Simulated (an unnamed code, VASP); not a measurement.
# Si3N4 in two plane-wave programs, part 2 of 2

Wanted: the spread between two codes on one cell, functional and k mesh. The cell is taken from a series of runs on this material, whose earlier steps may have relaxed, scaled, displaced or heated it; both programs get it as it stands.

VASP 6.6.1 and the unnamed code.

So far. Step 2 (VASP: single point, PBE0): The run ends at a pressure of -5.83 GPa, with forces up to 0.033 eV/Å.

## Step 3: unnamed code: single point, PBE0

Level of this step: the unnamed code beside VASP: Kohn-Sham DFT, plane waves, PBE0 (unnamed code).

The unnamed code runs on its default PAW (the set named soft_2) files.

The same cell, functional and mesh now go to the unnamed code, which takes its cutoff from its data sets.

Input file input.yaml:

```yaml
crystal:
  lattice:
    - [-3.23735, 3.23735, 3.23735]
    - [3.23735, -3.23735, 3.23735]
    - [3.23735, 3.23735, -3.23735]
  atoms:
    - { symbol: Si, position: [0.25, 0.125, 0.875] }
    - { symbol: Si, position: [0.875, 0.25, 0.125] }
    - { symbol: Si, position: [0.75, 0.375, 0.625] }
    - { symbol: Si, position: [0.625, 0.75, 0.375] }
    - { symbol: Si, position: [0.125, 0.875, 0.25] }
    - { symbol: Si, position: [0.375, 0.625, 0.75] }
    - { symbol: "N", position: [0.5628, 0.5628, 0.5628] }
    - { symbol: "N", position: [0.4372, 0.5, 0.0] }
    - { symbol: "N", position: [0.5, 0.0, 0.9372] }
    - { symbol: "N", position: [0.0, 0.4372, 0.5] }
    - { symbol: "N", position: [0.9372, 0.5, 0.0] }
    - { symbol: "N", position: [0.0628, 0.0628, 0.0628] }
    - { symbol: "N", position: [0.0, 0.9372, 0.5] }
    - { symbol: "N", position: [0.5, 0.0, 0.4372] }
kpoints:
  mp_grid: { grid: [4, 4, 4] }
  band_path:
    path:
      - [0.0, 0.0, 0.0]
      - [0.5, -0.5, 0.5]
      - [0.0, 0.0, 0.5]
      - [0.25, 0.25, 0.25]
      - [0.0, 0.3333333333, 0.3333333333]
      - [0.15, -0.15, 0.15]
      - [0.0, 0.0, 0.2]
    npoints: 1
hamiltonian:
  xc: pbe0
scf:
  occupations: { method: fixed }
  n_extra_bands: 8
output:
  forces: true
  stress: true
  eigenvalues: true
  write_density: true
  write_potential: true
  elf: true
  volumetric_format: npy
```

Numbers of over 12 decimals in the logs are rounded to 6 here.

Output:

```text
Warning: output.stress: scf.convergence.dr2_threshold = 1e-7 eV (the SCF's general default) is looser than the 1.4e-9 eV advised for a printed stress (1e-10 eV for each atom of the cell: 14). What an SCF threshold leaves in a stress goes as its square root, and in the free energy as the threshold itself, and one threshold admits the most on a small cell: [figures from the program's tests cut] Set scf.convergence.dr2_threshold to 1.4e-9 eV or tighter. The threshold is an SCF's pass mark: one that does not reach it within its budget of iterations ends unconverged, or closes short of it on a stop that the run arms, and scf.convergence.dr2_threshold's page says what that costs each kind of run
Warning: output.stress: scf.exx.energy_threshold = 1e-6 eV is looser than the 1.4e-7 eV advised for a stress under a hybrid functional (1e-8 eV for each atom of the cell: 14). Every SCF of the exchange loop can meet its threshold on dr2 while the loop round them stops early: no threshold on dr2 bounds what that leaves in the stress. Set scf.exx.energy_threshold to 1.4e-7 eV or tighter. The threshold is the loop's pass mark: a loop that does not reach it within its budget of cycles ends unconverged, and scf.exx.energy_threshold's page has the law
scf.n_extra_bands = 8 over 32 filled bands (N_el = 64.0): the run solves 40 bands
GPUs: using 1 of 1 available (devices: 1).
Engine: dft, x86_64-unknown-linux-gnu
Pseudopotentials: kind: paw
Pseudopotential: Si, paw, valence charge 4, recommended cutoff 420 eV (normal), Si.paw
Pseudopotential: N, paw, valence charge 5, recommended cutoff 420 eV (normal), N.paw
Functional definition: PBE0
  parameter a = 0.25
  parameter kappa = 0.804
  parameter beta = 0.066725
  exchange = (1 - a)*pbe_x(kappa = kappa, mu = beta*pi^2/3) + a*exact_x
  correlation = pbe_c(beta = beta)
davidson cushion auto → on  (no smearing: the cushion is to keep the highest requested band from converging to the state above it; pin scf.eigensolver.cushion to override)
device memory: the entry about to start is reckoned to put 2.3 GiB on a device that reports 60.0 GiB free (of which the cap on the GPU budget leaves the run 24.0 GiB)
GPU FFT provider: cuFFT
GPU libraries: cuBLAS 13.8.1, cuFFT 12.4.0, cuSOLVER 12.3.2
Crystal: 14 atoms, lattice volume = 135.715 Å³
Basis set: ecut = 420 eV, 2659 PW (Γ), exchange–correlation on 80×80×80 points (8 copies of the dense FFT grid, shifted against one another)
Bands: 40, of which v1, the nominal top of the filled ones, is band 32 counted from 1 (31 counted from 0)
Symmetry: 24 space group operations
Space group: I-43d (ITA 220), of the structure as read, at distance tolerance 5.1e-5 Å
k-points: 8 of 64 (time reversal used)
Non-local potential: Si, projectors of the file, l = 0: 2, l = 1: 2, l = 2: 2
Non-local potential: N, projectors of the file, l = 0: 2, l = 1: 2, l = 2: 1
PAW form: soft (Blöchl's): semilocal exchange-correlation on the pseudo side does not see the compensation charge
PAW frozen core: Si, regenerated for the run's functional, and the local potential with it (the file was generated under x = pbe(κ = 0.804, μ = 0.219515), c = pbe(β = 0.066725))
PAW frozen core: N, regenerated for the run's functional, and the local potential with it (the file was generated under x = pbe(κ = 0.804, μ = 0.219515), c = pbe(β = 0.066725))
PAW one-centre angular grid: Si, 110 points (default); XC on 64 Gauss nodes
PAW one-centre angular grid: N, 110 points (default); XC on 64 Gauss nodes
Initial density: superposition of atomic densities (neutral atoms: chi_scale 0, normalization atom), corrected by the library's trained network
Initial wavefunctions: pseudopotential atomic-orbital guess
GPU buffer pool allocated for 64000 grid points (all kernels)
GPU transforms: local potential and band sums: pruned to the plane-wave sphere, on 40×40×40
Functional: x = pbe(κ = 0.804, μ = 0.219515), c = pbe(β = 0.066725), warm-up for x = 0.75 pbe(κ = 0.804, μ = 0.219515) + 0.25 exact, c = pbe(β = 0.066725)
SCF iter   1: F=—  HF=-6900.405236 eV  |F-HF|=—  |Δ(HF+E_count)|=         —  Δρ=2.46e-3  dr2=3.28e-3  ethr=1.77e-3  ⟨swp⟩=9.2  Hψ=1672  notcnv=0
preconditioner: auto → none  [insulator: Δε(μ)=4.111 eV  Ē_g=13.133 eV  n_scr=42 (ndim 8)  ℏωp=25.5 eV  f_vac=0.000]
SCF iter   2: F=-6900.409460 eV  HF=-6900.409011 eV  |F-HF|=4.49e-4  |Δ(HF+E_count)|=   3.77e-3  Δρ=1.18e-3  dr2=5.64e-4  ethr=5.13e-6  ⟨swp⟩=6.0  Hψ=1255  notcnv=0
SCF 1 stopped early in 2 iterations: F = -6900.409460 eV  dr2 = 5.64e-4
  greatest PAW one-centre occupation: 0.788 electrons in one spin orbital (limit 2), on the N atom at site 12 (counted from 0), in its partial waves of l = 0
device memory: the entry about to start is reckoned to put 2.7 GiB on a device that reports 59.9 GiB free (of which the cap on the GPU budget leaves the run 24.0 GiB)
GPU FFT provider: cuFFT
GPU libraries: cuBLAS 13.8.1, cuFFT 12.4.0, cuSOLVER 12.3.2
Initial density: handed on by an earlier stage of this run
Initial wavefunctions: those handed on with the density
GPU buffer pool allocated for 64000 grid points (all kernels)
GPU transforms: local potential and band sums: pruned to the plane-wave sphere, on 40×40×40
Functional: x = 0.75 pbe(κ = 0.804, μ = 0.219515) + 0.25 exact, c = pbe(β = 0.066725)
[...]
iter 4 solved again at ethr=3.48e-7 eV; its pass at ethr=4.43e-6 eV (dr2=2.23e-4 eV) is discarded
SCF iter   4: F=—  HF=-6905.262420 eV  |F-HF|=—  |Δ(HF+E_count)|=   8.80e-4  Δρ=4.36e-4  dr2=2.89e-4  ethr=3.48e-7  ⟨swp⟩=2.0  Hψ=1688  notcnv=0
SCF iter   5: F=—  HF=-6905.262968 eV  |F-HF|=—  |Δ(HF+E_count)|=   5.48e-4  Δρ=1.74e-4  dr2=3.33e-5  ethr=3.48e-7  ⟨swp⟩=4.4  Hψ=1003  notcnv=0
SCF iter   6: F=-6905.262962 eV  HF=-6905.262963 eV  |F-HF|=7.56e-7  |Δ(HF+E_count)|=   5.13e-6  Δρ=5.49e-5  dr2=7.40e-6  ethr=4.44e-8  ⟨swp⟩=2.0  Hψ=704  notcnv=0
SCF 2 stopped early in 6 iterations: F = -6905.262962 eV  dr2 = 7.40e-6
  Residual-converged pass: ⟨swp⟩=4.0  Hψ=1070  notcnv=0  max |occ|·‖R‖ = 6.1e-6 eV (tolerance 6.7e-6 eV)  dr2=7.26e-6  dr2_onsite=2.56e-7  max |Δocc| = 0.0e0
  greatest PAW one-centre occupation: 0.789 electrons in one spin orbital (limit 2), on the N atom at site 13 (counted from 0), in its partial waves of l = 0
hybrid outer 1: dexx = +3.517e-2 eV, tail = 5.56e-5 eV
GPU FFT provider: cuFFT
GPU libraries: cuBLAS 13.8.1, cuFFT 12.4.0, cuSOLVER 12.3.2
GPU buffer pool allocated for 64000 grid points (all kernels)
GPU transforms: local potential and band sums: pruned to the plane-wave sphere, on 40×40×40
Exchange kernel: α = 0.2500, full range, Wigner–Seitz truncation, v(0) = 14651.0612 eV·Å³, q-mesh 4×4×4, nearest image of the exchange supercell L = 22.43 Å, pair-density grid 24×24×24, without the augmentation charges, whose exchange is taken in its separable form by FFT convolution over the k-point mesh (sized by the pseudopotential files, 32×32×32 at the most), smooth part of the exact exchange by density-matrix convolution in up to 2.34 GiB of GPU memory as planned if the GPU has room (build and FFT work areas not counted)
Frozen-core exchange: fock
SCF iter   1: F=—  HF=-6905.262861 eV  |F-HF|=—  |Δ(HF+E_count)|=         —  Δρ=5.92e-5  dr2=4.69e-6  ethr=4.35e-7  ⟨swp⟩=3.5  Hψ=753  notcnv=0
preconditioner: auto → none  [insulator: Δε(μ)=6.267 eV  Ē_g=16.002 eV  n_scr=42 (ndim 8)  ℏωp=25.5 eV  f_vac=0.000]
SCF iter   2: F=—  HF=-6905.262859 eV  |F-HF|=—  |Δ(HF+E_count)|=   1.25e-6  Δρ=1.99e-5  dr2=3.94e-7  ethr=6.34e-9  ⟨swp⟩=4.6  Hψ=1003  notcnv=0  defer=6
SCF iter   3: F=—  HF=-6905.262860 eV  |F-HF|=—  |Δ(HF+E_count)|=   7.34e-7  Δρ=6.59e-6  dr2=1.88e-8  ethr=4.36e-10  ⟨swp⟩=5.4  Hψ=1028  notcnv=0  defer=4
SCF iter   4: F=—  HF=-6905.262860 eV  |F-HF|=—  |Δ(HF+E_count)|=   1.55e-9  Δρ=3.25e-6  dr2=1.12e-8  ethr=2.70e-11  ⟨swp⟩=3.0  Hψ=827  notcnv=0
SCF iter   5: F=-6905.262860 eV  HF=-6905.262860 eV  |F-HF|=6.52e-10  |Δ(HF+E_count)|=   3.57e-9  Δρ=9.19e-7  dr2=2.21e-9  ethr=1.52e-11  ⟨swp⟩=3.0  Hψ=755  notcnv=0
SCF 3 converged in 5 iterations: F = -6905.262860 eV  dr2 = 2.21e-9
  Residual-converged pass: ⟨swp⟩=3.0  Hψ=840  notcnv=0  max |occ|·‖R‖ = 9.8e-7 eV (tolerance 1.2e-6 eV)  dr2=2.02e-9  dr2_onsite=6.29e-11  max |Δocc| = 0.0e0
  greatest PAW one-centre occupation: 0.789 electrons in one spin orbital (limit 2), on the N atom at site 12 (counted from 0), in its partial waves of l = 0
hybrid outer 2: dexx = +1.054e-6 eV, tail = 1.63e-8 eV, Δε = 2.29e-3 eV (about 4.86e-5 eV left of the loop's levels), ΔF = 8.44e-4 eV/Å (tail 2.16e-4)
device memory: the entry about to start is reckoned to put 0.8 GiB on a device that reports 69.1 GiB free (of which the cap on the GPU budget leaves the run 24.0 GiB)
NSCF: frozen V_eff on 7 k-points
hybrid SCF converged: 2 outer / 11 inner (+2 warm-up), last move |dexx| = 1.05e-6 eV, tail = 1.63e-8 eV
Stability not checked: this state was not tested for a lower state beside it, because the functional holds exact exchange (a hybrid, or Hartree-Fock), whose exchange loop this test does not read (fock_operator; see scf.lower_state_search)
Free energy (F): -6905.262860 eV
Frozen-core exchange: fock
Harris-Foulkes:  -6905.262860 eV  (|F-HF|=6.52e-10)
Internal energy: -6905.262860 eV  (E = F + TS)
E sigma→0 (E₀):  -6905.262860 eV
Fermi energy:    7.984649 eV
--- Per-component energies (eV) ---
  E_band       = 18.246670
  E_kinetic    = 1351.786796
  E_local      = -1747.095569  (includes V_loc(G=0)·N_el)
  E_nonlocal   = 497.162767
  E_hartree    = 561.834961
  E_xc         = -640.082704
  E_vxc        = -706.804842  (∫ρ·V_xc dr)
  E_exx        = -175.428848  (= α·E_x^exact, valence–valence)
  E_paw        = -4114.627329  (= ΣΔE_a)
  E_vpaw       = -149.615329  (= ΣTr[D̂ρ^β])
  E_aug_tail   = 0.000831  (compensation charges beyond the density's cutoff)
  E_ewald      = -2638.302572
  E_core_change = -0.511204  (= ΣΔE_core)
  E_smearing   = -0.000000  (= −TS)
  E_closure    = 0.000011  (closes the sum)
  Σ components = -6905.262860   (vs F -6905.262860, Δ=0.00e0)
--- Forces (eV/Å), atoms counted from 1 ---
  atom   1  Si    -0.00000000     0.00000000    -0.00000000
  atom   2  Si     0.00000000    -0.00000000     0.00000000
  atom   3  Si    -0.00000000    -0.00000000    -0.00000000
  atom   4  Si    -0.00000000    -0.00000000     0.00000000
  atom   5  Si     0.00000000    -0.00000000     0.00000000
  atom   6  Si    -0.00000000     0.00000000    -0.00000000
  atom   7  N      0.01388122     0.01388122     0.01388122
  atom   8  N      0.01388122    -0.01388122    -0.01388122
  atom   9  N     -0.01388122    -0.01388122     0.01388122
  atom  10  N     -0.01388122     0.01388122    -0.01388122
  atom  11  N      0.01388122    -0.01388122    -0.01388122
  atom  12  N      0.01388122     0.01388122     0.01388122
  atom  13  N     -0.01388122     0.01388122    -0.01388122
  atom  14  N     -0.01388122    -0.01388122     0.01388122
  max |Σ_I F_I| component: 1.02e-16 eV/Å
--- Stress (GPa, compression-positive) ---
       -5.251467      -0.000000       0.000000
        0.000000      -5.251467       0.000000
        0.000000       0.000000      -5.251467
  P = ⅓ Tr σ = -5.2515 GPa (-52.515 kbar)
--- Band table (eV; the first three rows and the last of 8) ---
  k-point 0: bands = [... 28 lower, 7.8428, 7.8428, 7.8428, 7.9125, 14.8122, 14.8122, 14.9081, 14.9081, ... 4 higher]
  k-point 1: bands = [... 28 lower, 7.0432, 7.4129, 7.9116, 7.9126, 14.3831, 14.5262, 15.3881, 15.8102, ... 4 higher]
  k-point 2: bands = [... 28 lower, 6.6589, 6.6589, 7.9846, 7.9846, 15.1770, 15.1770, 16.2811, 16.2811, ... 4 higher]
  k-point 7: bands = [... 28 lower, 5.9586, 5.9586, 6.6934, 6.6934, 15.6422, 15.6422, 15.6422, 15.6422, ... 4 higher]
```

It took 33 s on 1 × NVIDIA H100 80GB HBM3 (shared by up to 3 runs) with 3 threads of AMD EPYC 7R13 (Zen 3), shared host.

## Step 4: Differences

Known differences besides the potentials themselves: exact exchange at q = 0 is treated differently, which shows on coarse meshes; VASP keeps PBE cores, the unnamed code makes them for the functional; fixed occupations in the unnamed code, narrow Gaussian smearing in VASP; the cutoff is 420 eV in the unnamed code and 520 eV in VASP; VASP takes a coarser grid for exact exchange (PRECFOCK = Fast). Total energies have different zeros and are not compared.

The two programs side by side:

```tsv
quantity	unnamed code	VASP	difference
pressure (GPa)	-5.25	-5.83	+0.58
gap on the k mesh (eV)	6.266	6.269	-0.003
```

The largest component of a force difference here is 5 meV/Å. A gap on the mesh is an upper bound, since the band edges may lie between its points.

## Step 5: Outcome

```json
{"difference in gap on the k mesh (single point, PBE0)": "-0.0025 eV", "difference in pressure (single point, PBE0)": "0.58 GPa"}
```

The difference in pressure is 0.58 GPa (single point, PBE0), within the 1 GPa picked in this series as the mark of a large difference. How closely two codes agree says nothing of how well the functional describes the real material.

[Lines on the potential files, build, host, timing and source positions are cut from VASP's logs without a mark.]

[Logs are printed without paths, hosts, clocks, repeated set-up lines and the standing remarks that a program may print on its own settings, such as how far it seeks lower states.]

[Hosts, paths, dates, database ids (printed as entryN), source tags and the programs' standing remarks are cut or masked in the printed files.]

[VASP runs that did not converge can be left out without a line of their own.]
